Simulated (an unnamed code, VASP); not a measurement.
# Ga27P27H (start site: H_i (bond centre, by P)): VASP beside the unnamed code, part 2 of 2

One calculation is typed for both programs; each brings its own data sets. How far apart do they land? Of the first pair: The structure shown is the start of the unnamed-code relaxation below; VASP solves that cell, so the two are compared at the walk's first step.

VASP 6.6.1 and the unnamed code.

So far. Step 3 (VASP: single point, r2SCAN, start cell, pair 1): The run ends at a pressure of 0.39 GPa, with forces up to 17 eV/Å.

### 4. Differences

Known differences besides the potentials themselves: VASP keeps PBE cores, the unnamed code makes them for the functional; fixed occupations in the unnamed code, narrow Gaussian smearing in VASP; the cutoff is 500 eV in the unnamed code and 440 eV in VASP (PREC = Accurate, projectors in real space). Total energies have different zeros and are not compared.

Forces on 7 of the 55 atoms, those with the largest forces and the largest differences (eV/Å; atoms numbered as in POSCAR):

| atom | unnamed code x, y, z | VASP x, y, z |
| --- | --- | --- |
| Ga8 | 1.166, -0.384, -0.011 | 1.173, -0.384, -0.027 |
| Ga24 | -0.820, -0.545, -0.488 | -0.820, -0.561, -0.492 |
| Ga26 | 9.609, 10.658, 10.353 | 9.505, 10.540, 10.234 |
| P31 | -0.971, 0.665, 0.339 | -0.976, 0.670, 0.346 |
| P40 | -9.233, -8.595, -8.286 | -8.974, -8.362, -8.041 |
| P45 | 0.431, 0.420, -0.885 | 0.435, 0.425, -0.886 |
| H55 | -0.450, -2.032, -1.616 | -0.574, -2.122, -1.712 |

The forces differ by 40 meV/Å r.m.s., which is 2.2 % of the r.m.s. force of 1.835 eV/Å (both taken over all components). VASP's last cycles still show a density residual of 2e-03, so its state may not be settled. The cell carries a charge of +1 e against a uniform background, so its pressure also hangs on how the neutralising background is counted, and in a defect's cell a gap may be the spacing between its levels.

### 5. The unnamed code: relaxation, r2SCAN

This run makes the geometry at which the two programs are then compared.

The structure compared here is the end of the unnamed-code relaxation.

This is the run of step 2 again, met here at its other cell.

### 6. VASP: single point, r2SCAN, relaxed atoms in a fixed cell, pair 2

The same cell, functional and mesh now go to VASP, with its own data sets.

Input file INCAR:

```
SYSTEM = Ga27P27H
PREC = Accurate
ENCUT = 440
EDIFF = 1E-06
NELM = 120
ISMEAR = 0
SIGMA = 0.01
LREAL = Auto
ALGO = Normal
METAGGA = R2SCAN
LASPH = .TRUE.
NELECT = 486
NBANDS = 281
LORBIT = 11
LWAVE = .FALSE.
LCHARG = .FALSE.
ISIF = 2
ISYM = 0
GGA_COMPAT = .FALSE.
EFERMI = MIDGAP
LMIXTAU = .TRUE.
```

Input file POSCAR:

```
Ga27P27H
1.0
    0.0000000000      8.1774375000      8.1774375000
    8.1774375000      0.0000000000      8.1774375000
    8.1774375000      8.1774375000      0.0000000000
Ga P H
27 27 1
Direct
    0.0002400000      0.0006400000      0.0002100000
    0.9999200000      0.0002600000      0.3341200000
    0.9997900000      0.0001200000      0.6668400000
    0.9999300000      0.3330700000      0.9997200000
    0.9997000000      0.3306500000      0.3359400000
    0.0002300000      0.3335300000      0.6673000000
    0.9995700000      0.6692400000      0.9973600000
    0.0018000000      0.6677800000      0.3344300000
    0.9998700000      0.6674300000      0.6669500000
    0.3326900000      0.0002500000      0.9997800000
    0.3305000000      0.9998200000      0.3359400000
    0.3331300000      0.0006500000      0.6673200000
    0.3325900000      0.3329500000      0.9996700000
    0.3316400000      0.3320800000      0.3345200000
    0.3326600000      0.3330900000      0.6669800000
    0.3315800000      0.6678300000      0.9986900000
    0.3224700000      0.6690000000      0.3356300000
    0.3303800000      0.6692400000      0.6665400000
    0.6688600000      0.9999200000      0.9975000000
    0.6673500000      0.0025300000      0.3344500000
    0.6670400000      0.0002700000      0.6670100000
    0.6674400000      0.3321000000      0.9987700000
    0.6687400000      0.3232300000      0.3358500000
    0.6688700000      0.3306700000      0.6667700000
    0.6685800000      0.6690600000      0.9896700000
    0.6861200000      0.6862700000      0.3531500000
    0.6673300000      0.6677800000      0.6690000000
    0.2494400000      0.2496000000      0.2496100000
    0.2497100000      0.2501200000      0.5835700000
    0.2495200000      0.2498500000      0.9165700000
    0.2488400000      0.5820800000      0.2487200000
    0.2498300000      0.5830000000      0.5838400000
    0.2493200000      0.5829000000      0.9163200000
    0.2498800000      0.9171800000      0.2496900000
    0.2493600000      0.9176300000      0.5843300000
    0.2497100000      0.9168800000      0.9168000000
    0.5816900000      0.2496800000      0.2488000000
    0.5825900000      0.2502500000      0.5840000000
    0.5825400000      0.2496700000      0.9165100000
    0.5705900000      0.5713000000      0.2377500000
    0.5814600000      0.5817500000      0.5901600000
    0.5816300000      0.5821100000      0.9160700000
    0.5815700000      0.9234300000      0.2485900000
    0.5830400000      0.9173700000      0.5840300000
    0.5826100000      0.9172200000      0.9169600000
    0.9169100000      0.2502500000      0.2496600000
    0.9172800000      0.2496900000      0.5843500000
    0.9164900000      0.2501200000      0.9167900000
    0.9230900000      0.5817300000      0.2484600000
    0.9169000000      0.5834400000      0.5840000000
    0.9167900000      0.5829900000      0.9169100000
    0.9169200000      0.9173800000      0.2501200000
    0.9166200000      0.9170100000      0.5837000000
    0.9172700000      0.9176400000      0.9164100000
    0.6192700000      0.6232400000      0.2874000000
```

Input file KPOINTS:

```
Points of the shifted mesh
8
Reciprocal
 0.2500000000  0.2500000000  0.2500000000 1
 0.2500000000  0.2500000000  0.7500000000 1
 0.2500000000  0.7500000000  0.2500000000 1
 0.2500000000  0.7500000000  0.7500000000 1
 0.7500000000  0.2500000000  0.2500000000 1
 0.7500000000  0.2500000000  0.7500000000 1
 0.7500000000  0.7500000000  0.2500000000 1
 0.7500000000  0.7500000000  0.7500000000 1
```

The projector-augmented-wave data sets are Ga_d, P and H (PBE family, release 64).

Launch:

```sh
export OMP_NUM_THREADS=3
mpirun -np 1 vasp_std
```

Numbers of over 12 decimals in the logs are rounded to 6 here.

Output:

```text
[banner, memory and clock lines left out]
running    1 mpi-ranks, on    1 nodes
[...]
Offloading initialized ...    1 GPUs detected
[...]
[... a notice as in an earlier step ...]

 LDA part: xc-table for (None), standard interpolation
 POSCAR, INCAR and KPOINTS ok, starting setup
[...]
entering main loop
       N       E                     dE             d eps       ncg     rms          rms(c)
DAV:   1     0.602701568225E+04    0.60270E+04   -0.17841E+05  4544   0.241E+03
DAV:   2     0.895870715018E+03   -0.51311E+04   -0.49990E+04  4616   0.699E+02
DAV:   3    -0.477363272776E+03   -0.13732E+04   -0.12890E+04  5435   0.238E+02
DAV:   4    -0.636886685918E+03   -0.15952E+03   -0.15645E+03  5412   0.768E+01
DAV:   5    -0.647920558224E+03   -0.11034E+02   -0.10968E+02  6838   0.215E+01BRMIX: very serious problems
 the old and the new charge density differ
 old charge density:   487.00000 new  486.00000
    0.264E+01
DAV:   6    -0.586847211518E+03    0.61073E+02   -0.20829E+01  6152   0.233E+01    0.168E+01
DAV:   7    -0.586856371725E+03   -0.91602E-02   -0.12298E+01  5072   0.822E+00    0.598E+00
DAV:   8    -0.586923747667E+03   -0.67376E-01   -0.90324E-01  5592   0.651E+00    0.267E+00
DAV:   9    -0.586869196451E+03    0.54551E-01   -0.30958E-01  5336   0.379E+00    0.652E-01
[...]
DAV:  16    -0.586876628638E+03   -0.17295E-04   -0.72502E-05  5824   0.822E-02    0.442E-02
DAV:  17    -0.586876624609E+03    0.40292E-05   -0.18849E-05  5336   0.297E-02    0.409E-02
DAV:  18    -0.586876624182E+03    0.42688E-06   -0.98530E-06  4056   0.102E-02
   1 F= -.58687662E+03 E0= -.58687662E+03  d E =0.000000E+00
```

Hardware: 1 × NVIDIA H100 80GB HBM3 (shared with other runs) with 1 MPI rank × 3 threads of AMD EPYC 7R13 (Zen 3), shared host.

From OUTCAR (step 6):

```text
  Total       -5.5042789     -5.4317800     -5.4488415      1.0250990      0.9194337      0.8646174
  in kB       -8.0636064     -7.9573975     -7.9823922      1.5017398      1.3469432      1.2666390
  external PRESSURE =      -8.0011320 kB  Pullay stress =       0.0000000 kB

 POSITION                                       TOTAL-FORCE (eV/Angst)
 -----------------------------------------------------------------------------------
      0.00695      0.00368      0.00720        -0.005465     -0.004014     -0.006502
      2.73437     10.90903      8.17891        -0.000105     -0.003550     -0.001039
      5.45402     13.62876      8.17670         0.003110      0.003560     -0.000434
     10.89881     16.35201     10.90052        -0.004659      0.002755     -0.006276
      5.45100     10.92211     10.87885         0.006019     -0.000047      0.005075
      8.18422      5.45868      2.72930        -0.003913      0.002586     -0.007331
     13.62852     16.32977     13.64659         0.004790      0.003548     -0.004752
      8.19551      2.74950      5.47545        -0.001067      0.000252     -0.003794
     10.91181     13.63032     13.63424         0.002935      0.003573      0.004715
      8.17768     10.89619      2.72260         0.000988     -0.006460     -0.005509
     10.92309      5.44977     10.87861         0.002077      0.002997      0.006513
      5.46228      8.18112      2.72947        -0.000830     -0.003606     -0.008800
     10.89742     10.89447      5.44241        -0.007751     -0.007225     -0.006542
      5.45108      5.44748      5.42753         0.003104      0.005928     -0.009904
[...]
-----------------------------------------------------------------------------------
    total drift:                                0.063888      0.080812      0.015690

  FREE ENERGIE OF THE ION-ELECTRON SYSTEM (eV)
  ---------------------------------------------------
  free  energy   TOTEN  =      -586.8766241820 eV

  energy  without entropy=     -586.8766241820  energy(sigma->0) =     -586.87662418

[... 2 parts as in an earlier step ...]
```

The run ends at a pressure of -0.80 GPa, with forces up to 0.056 eV/Å.

### 7. Side by side

Both answers:

| quantity | unnamed code | VASP | difference |
| --- | --- | --- | --- |
| gap on the k mesh (eV) | 1.758 | 1.760 | -0.003 |

A gap on the mesh is an upper bound, since the band edges may lie between its points. The cell carries a charge of +1 e against a uniform background, so its pressure also hangs on how the neutralising background is counted, and in a defect's cell a gap may be the spacing between its levels.

### 8. Summary of results

- r.m.s. force difference (single point, r2SCAN, start cell, pair 1): 2.2 % of the r.m.s. force
- difference in gap on the k mesh (single point, r2SCAN, relaxed atoms in a fixed cell, pair 2): -0.0026 eV

The r.m.s. force difference is 2.2 % of the r.m.s. force (single point, r2SCAN, start cell, pair 1), within the 3 % picked in this series as the mark of a large difference. How closely two codes agree says nothing of how well the functional describes the real material.

[Lines on the potential files, build, host, timing and source positions are cut from VASP's logs without a mark.]

[Logs are printed without paths, hosts, clocks, repeated set-up lines and the standing remarks that a program may print on its own settings, such as how far it seeks lower states.]

[Hosts, paths, dates, database ids (printed as entryN), source tags and the programs' standing remarks are cut or masked in the printed files.]

[VASP runs that did not converge can be left out without a line of their own.]
